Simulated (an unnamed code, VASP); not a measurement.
# Cross-check of HfF4 (C2/c) between VASP and the unnamed code, part 2 of 3

Aim: how closely do two programs agree when they are given the same cell, functional and k mesh? Of the first pair: The structure shown is the start of the unnamed-code relaxation below; VASP solves that cell, so the two are compared at the walk's first step.

VASP 6.6.1 and the unnamed code.

So far: Set-up; the unnamed code: relaxation, PBE.

## 3. VASP: single point, PBE, start cell, pair 1

Level of this step: PBE; plane waves and PAW (Hf_pv, F) (VASP).

The same cell, functional, mesh and smearing now go to VASP, with its own data sets.

Lines of VASP's logs that name or quote its potential files are left out.

The input, INCAR:

```
SYSTEM = HfF4
PREC = Accurate
ENCUT = 520
EDIFF = 1E-06
NELM = 120
ISMEAR = -1
SIGMA = 0.01
LREAL = .FALSE.
ALGO = Normal
GGA = PE
NBANDS = 136
LASPH = .TRUE.
LORBIT = 11
LWAVE = .FALSE.
LCHARG = .FALSE.
ISIF = 2
GGA_COMPAT = .FALSE.
EFERMI = MIDGAP
KPAR = 4
```

The input, POSCAR:

```
HfF4
1.0
    5.8388610000     -4.9256250000      0.0000000000
    5.8388610000      4.9256250000      0.0000000000
   -4.5003580000      0.0000000000      6.1626040000
Hf F
6 24
Direct
    0.7858722497      0.2141278359      0.2500000000
    0.2141277503      0.7858723353      0.7500000000
    0.6342417772      0.7768554398      0.3335282456
    0.2231446458      0.3657583083      0.1664717544
    0.3657582227      0.2231447314      0.6664717545
    0.7768553542      0.6342418628      0.8335282455
    0.7419376635      0.6827976400      0.1066432713
    0.3172024457      0.2580624221      0.3933567287
    0.2580623365      0.3172025312      0.8933567287
    0.6827975544      0.7419377491      0.6066432713
    0.5985246755      0.1831397084      0.9246725897
    0.8168603772      0.4014754101      0.5753274103
    0.6066962060      0.3933038795      0.7500000000
    0.3933037940      0.6066962916      0.2500000000
    0.4979234169      0.7393882912      0.7830866627
    0.2606117944      0.5020766687      0.7169133373
    0.5020765831      0.2606118800      0.2169133373
    0.7393882056      0.4979235025      0.2830866627
    0.2763614691      0.9697054451      0.6496046558
    0.0302946405      0.7236386165      0.8503953442
    0.7236385309      0.0302947261      0.3503953442
    0.9697053595      0.2763615547      0.1496046558
    0.5000000000      0.0000000856      0.5000000000
    0.0000000000      0.5000000856      0.0000000000
    0.9368603773      0.8287586484      0.5443058243
    0.1712414372      0.0631397083      0.9556941757
    0.0631396227      0.1712415228      0.4556941757
    0.8287585628      0.9368604629      0.0443058243
    0.1831396228      0.5985247611      0.4246725897
    0.4014753245      0.8168604628      0.0753274103
```

The input, KPOINTS:

```
Automatic mesh
0
Gamma
4 4 5
0 0 0
```

Potentials, in the order of the species: Hf_pv and F (PBE family, release 64).

Run with:

```bash
mpirun -np 4 vasp_std
```

Numbers of over 12 decimals in the logs are rounded to 6 here.

Log:

```text
[banner, memory and clock lines left out]
running    4 mpi-ranks, on    1 nodes
 distrk:  each k-point on    1 cores,    4 groups
 distr:  one band on    1 cores,    1 groups

 POSCAR found type information on POSCAR HfF
 POSCAR found :  2 types and      30 ions
|                                                                             |
|               ----> ADVICE to this user running VASP <----                  |
|                                                                             |
|     You have a (more or less) 'large supercell' and for larger cells it     |
|     might be more efficient to use real-space projection operators.         |
|     Therefore, try LREAL= Auto in the INCAR file.                           |
|     Mind: For very accurate calculation, you might also keep the            |
|     reciprocal projection scheme (i.e. LREAL=.FALSE.).                      |
|                                                                             |

 LDA part: xc-table for (Slater+PW92), standard interpolation
 POSCAR, INCAR and KPOINTS ok, starting setup
 FFT: planning ... GRIDC
 FFT: planning ... GRID_SOFT
 FFT: planning ... GRID
 WAVECAR not read
 entering main loop
       N       E                     dE             d eps       ncg     rms          rms(c)
DAV:   1     0.182957638917E+04    0.18296E+04   -0.13701E+05  7376   0.168E+03
DAV:   2    -0.124628578739E+03   -0.19542E+04   -0.19069E+04  8664   0.450E+02
DAV:   3    -0.243197856904E+03   -0.11857E+03   -0.11814E+03  8144   0.107E+02
DAV:   4    -0.245088769272E+03   -0.18909E+01   -0.18871E+01  8656   0.146E+01
DAV:   5    -0.245124226332E+03   -0.35457E-01   -0.35435E-01  8456   0.190E+00    0.131E+02
DAV:   6    -0.216881683967E+03    0.28243E+02   -0.11023E+02  8080   0.370E+01    0.103E+02
DAV:   7    -0.215947278154E+03    0.93441E+00   -0.96280E+00  8408   0.991E+00    0.447E+01
DAV:   8    -0.216038889935E+03   -0.91612E-01   -0.10554E+00  8440   0.326E+00    0.550E+00
DAV:   9    -0.215967861499E+03    0.71028E-01   -0.20105E-01  7984   0.168E+00    0.340E+00
DAV:  10    -0.215968869296E+03   -0.10078E-02   -0.29666E-02  8424   0.510E-01    0.107E+00
DAV:  11    -0.215968686994E+03    0.18230E-03   -0.47047E-03  8160   0.290E-01    0.548E-01
DAV:  12    -0.215968729919E+03   -0.42925E-04   -0.56636E-04  8448   0.892E-02    0.289E-01
DAV:  13    -0.215968752969E+03   -0.23050E-04   -0.18050E-04  8056   0.622E-02    0.416E-02
DAV:  14    -0.215968754102E+03   -0.11324E-05   -0.83912E-05  8312   0.305E-02    0.198E-02
DAV:  15    -0.215968756380E+03   -0.22786E-05   -0.66290E-06  7768   0.881E-03    0.427E-02
DAV:  16    -0.215968756109E+03    0.27158E-06   -0.47884E-07  4712   0.292E-03
   1 F= -.21596876E+03 E0= -.21596876E+03  d E =0.000000E+00
```

Parts of OUTCAR (step 3):

```text
ion  position               nearest neighbor table
   1  0.786  0.214  0.250-  17 2.05  18 2.05  27 2.07  28 2.07  21 2.08  22 2.08  11 2.16  12 2.16

  LATTYP: Found a base centered monoclinic cell.
 ALAT       =    11.6777220000
 B/A-ratio  =     0.8435934680
 C/A-ratio  =     0.6534594713
 COS(beta)  =    -0.5897531561

 Subroutine GETGRP returns: Found  4 space group operations
 (whereof  2 operations were pure point group operations)

The static configuration has the point symmetry S_2 .
 The point group associated with its full space group is C_2h.

 Found     27 irreducible k-points:

   k-points           NKPTS =     27   k-points in BZ     NKDIM =     27   number of bands    NBANDS=    136

   dimension x,y,z NGX =    60 NGY =   60 NGZ =   60
   dimension x,y,z NGXF=   120 NGYF=  120 NGZF=  120

   ENCUT  =  520.0 eV  38.22 Ry    6.18 a.u.  14.20 14.20 14.19*2*pi/ulx,y,z

   NELECT =     228.0000    total number of electrons

 k-points in reciprocal lattice and weights: Automatic mesh
   0.00000000  0.00000000  0.00000000       0.013
   0.25000000  0.00000000  0.00000000       0.050
   0.50000000  0.00000000  0.00000000       0.025
   0.25000000  0.25000000  0.00000000       0.025
   0.50000000  0.25000000  0.00000000       0.050
  -0.25000000  0.25000000  0.00000000       0.025
   0.50000000  0.50000000  0.00000000       0.013
   0.00000000  0.00000000  0.20000000       0.025
   0.25000000  0.00000000  0.20000000       0.050
[...]
-0.25000000  0.50000000  0.40000000       0.050
  -0.25000000 -0.25000000  0.40000000       0.025

 average (electrostatic) potential at core
       1 -41.4676       2 -41.4676       3 -41.4308       4 -41.4308       5 -41.4307
       6 -41.4307       7 -77.8482       8 -77.8482       9 -77.8482      10 -77.8482
      11 -77.5684      12 -77.5684      13 -77.6441      14 -77.6441      15 -77.9093
      16 -77.9093      17 -77.9093      18 -77.9093      19 -77.7016      20 -77.7016
      21 -77.7016      22 -77.7016      23 -78.1504      24 -78.1504      25 -77.8034
      26 -77.8034      27 -77.8033      28 -77.8034      29 -77.5684      30 -77.5684

 E-fermi :   1.7734

 k-point     1 :       0.0000    0.0000    0.0000
  band No.  band energies     occupation
    ...
    110      -1.3074      2.00000
    111      -1.2714      2.00000
    112      -1.2613      2.00000
    113      -1.2369      2.00000
    114      -1.0970      2.00000
    115       4.5356      0.00000
    116       5.7045      0.00000
    117       5.8347      0.00000
    118       5.8605      0.00000
    119       5.9458      0.00000
    ...

 k-point     2 :       0.2500    0.0000    0.0000
  band No.  band energies     occupation
    ...
    110      -1.2853      2.00000
    111      -1.2711      2.00000
    112      -1.2518      2.00000
    113      -1.2044      2.00000
    114      -1.0767      2.00000
    115       4.6985      0.00000
    116       5.5934      0.00000
    117       5.7012      0.00000
    118       5.8300      0.00000
    119       5.9639      0.00000
    ...

 k-point     3 :       0.5000    0.0000    0.0000
  band No.  band energies     occupation
    ...
    110      -1.2906      2.00000
    111      -1.2575      2.00000
    112      -1.2561      2.00000
    113      -1.1898      2.00000
    114      -1.0464      2.00000
    115       5.0100      0.00000
    116       5.2929      0.00000
    117       5.6433      0.00000
    118       5.7656      0.00000
    119       5.9802      0.00000
    ...

  Total       13.2112192     13.3175921     12.6366490      0.0000000      0.0000000     -0.6656049
  in kB       59.7131169     60.1939097     57.1161289      0.0000000      0.0000000     -3.0084536
  external PRESSURE =      59.0077185 kB  Pullay stress =       0.0000000 kB

  energy-cutoff  :      520.00
  volume of cell :      354.47
      direct lattice vectors                 reciprocal lattice vectors
     5.838861000 -4.925625000  0.000000000     0.085633140 -0.101509961  0.062535218
     5.838861000  4.925625000  0.000000000     0.085633140  0.101509961  0.062535218
    -4.500358000  0.000000000  6.162604000     0.000000000  0.000000000  0.162269067

 POSITION                                       TOTAL-FORCE (eV/Angst)
 -----------------------------------------------------------------------------------
      4.71377     -2.81620      1.54065        -0.000000      0.005608      0.000000
      2.46359      2.81620      4.62195        -0.000000     -0.005608      0.000000
      6.73820      0.70246      2.05540        -0.012779      0.011275     -0.012296
      2.68934      0.70246      1.02590         0.012779      0.011275      0.012296
      0.43916     -0.70246      4.10720         0.012779     -0.011275      0.012296
      4.48802     -0.70246      5.13670        -0.012779     -0.011275     -0.012296
      7.83890     -0.29130      0.65720         0.002099     -0.078254      0.029639
      1.58865     -0.29130      2.42410        -0.002099     -0.078254     -0.029639
     -0.66153      0.29130      5.50540        -0.002099      0.078254     -0.029639
      5.58872      0.29130      3.73850         0.002099      0.078254      0.029639
      0.40267     -2.04603      5.69839         0.028140     -0.087252     -0.021560
      4.52451     -2.04603      3.54552        -0.028140     -0.087252      0.021560
      2.46359     -1.05109      4.62195        -0.000000     -0.100224      0.000000
      4.71377      1.05109      1.54065        -0.000000      0.100224      0.000000
      3.70032      1.18937      4.82585         0.058982      0.023794     -0.021697
      1.22687      1.18937      4.41805        -0.058982      0.023794      0.021697
      3.47704     -1.18936      1.33675        -0.058982     -0.023794      0.021697
      5.95050     -1.18936      1.74455         0.058982     -0.023794     -0.021697
      4.35216      3.41515      4.00326        -0.001381     -0.018792     -0.100316
      0.57503      3.41515      5.24065         0.001381     -0.018792      0.100316
      2.82521     -3.41515      2.15935         0.001381      0.018792      0.100316
      6.60234     -3.41515      0.92195        -0.001381      0.018792     -0.100316
      0.66925     -2.46281      3.08130        -0.000000      0.000000      0.000000
      2.91943      2.46281      0.00000        -0.000000      0.000000      0.000000
      7.85963     -0.53247      3.35434         0.084089      0.077032      0.006358
     -2.93245     -0.53247      5.88956        -0.084089      0.077032     -0.006358
     -0.68227      0.53247      2.80826        -0.084089     -0.077032     -0.006358
     10.10981      0.53247      0.27304         0.084089     -0.077032      0.006358
      2.65285      2.04603      2.61709         0.028140      0.087252     -0.021560
      6.77469      2.04603      0.46421        -0.028140      0.087252      0.021560
 -----------------------------------------------------------------------------------
    total drift:                               -0.016441     -0.009110     -0.000976

  FREE ENERGIE OF THE ION-ELECTRON SYSTEM (eV)
  ---------------------------------------------------
  free  energy   TOTEN  =      -215.9687561087 eV

  energy  without entropy=     -215.9687561087  energy(sigma->0) =     -215.96875611

 total charge
# of ion       s       p       d       tot
------------------------------------------
    1        0.274   6.587   1.317   8.178
    2        0.274   6.587   1.317   8.178
    3        0.277   6.600   1.334   8.210
    4        0.277   6.600   1.334   8.210
    5        0.277   6.600   1.334   8.210
    6        0.277   6.600   1.334   8.210
    7        1.741   4.426   0.000   6.167
    8        1.741   4.426   0.000   6.167
    9        1.741   4.426   0.000   6.167
   10        1.741   4.426   0.000   6.167
   11        1.737   4.402   0.000   6.139
   12        1.737   4.402   0.000   6.139
   13        1.737   4.401   0.000   6.138
   14        1.737   4.401   0.000   6.138
   15        1.740   4.425   0.000   6.165
   16        1.740   4.425   0.000   6.165
   17        1.740   4.425   0.000   6.165
   18        1.740   4.425   0.000   6.165
   19        1.739   4.413   0.000   6.152
   20        1.739   4.413   0.000   6.152
   21        1.739   4.413   0.000   6.152
   22        1.739   4.413   0.000   6.152
   23        1.739   4.421   0.000   6.160
   24        1.739   4.421   0.000   6.160
   25        1.738   4.407   0.000   6.145
   26        1.738   4.407   0.000   6.145
   27        1.738   4.407   0.000   6.145
   28        1.738   4.407   0.000   6.145
   29        1.737   4.402   0.000   6.139
   30        1.737   4.402   0.000   6.139
--------------------------------------------------
tot         43.387 145.509   7.969 196.865

[... 3 further parts left out ...]
```

Harder data sets than Hf_pv exist (the GW ones), and pressures, volumes and forces can shift noticeably with them.

## 4. Comparison

Known differences besides the potentials themselves: the data sets hold 324 valence electrons in the unnamed code (on its default PAW (the set named soft_2) files) and 228 in VASP; the cutoff is 420 eV in the unnamed code and 520 eV in VASP. Total energies have different zeros and are not compared.

Forces on 7 of the 30 atoms, those with the largest forces and the largest differences (eV/Å; atoms numbered as in POSCAR):

| atom | unnamed code x, y, z | VASP x, y, z |
| --- | --- | --- |
| F19 | 0.005, -0.034, -0.166 | -0.001, -0.019, -0.100 |
| F21 | -0.005, 0.034, 0.166 | 0.001, 0.019, 0.100 |
| F22 | 0.005, 0.034, -0.166 | -0.001, 0.019, -0.100 |
| F25 | 0.135, 0.122, -0.007 | 0.084, 0.077, 0.006 |
| F26 | -0.135, 0.122, 0.007 | -0.084, 0.077, -0.006 |
| F27 | -0.135, -0.122, 0.007 | -0.084, -0.077, -0.006 |
| F28 | 0.135, -0.122, -0.007 | 0.084, -0.077, 0.006 |

The forces differ by 32 meV/Å r.m.s., which is 68.4 % of the r.m.s. force of 0.047 eV/Å (both taken over all components).

## 5. The unnamed code: relaxation, PBE

This run makes the geometry at which the two programs are then compared. The cell compared in this pair holds 374.14 Å³, against 354.47 Å³ for the pair before.

The structure compared here is the end of the unnamed-code relaxation.

This is the run of step 2 again, met here at its other cell.

(Continued in part 3 of 3.)

[Lines on the potential files, build, host, timing and source positions are cut from VASP's logs without a mark.]

[Logs are printed without paths, hosts, clocks, repeated set-up lines and the standing remarks that a program may print on its own settings, such as how far it seeks lower states.]

[Hosts, paths, dates, database ids (printed as entryN), source tags and the programs' standing remarks are cut or masked in the printed files.]

[VASP runs that did not converge can be left out without a line of their own.]
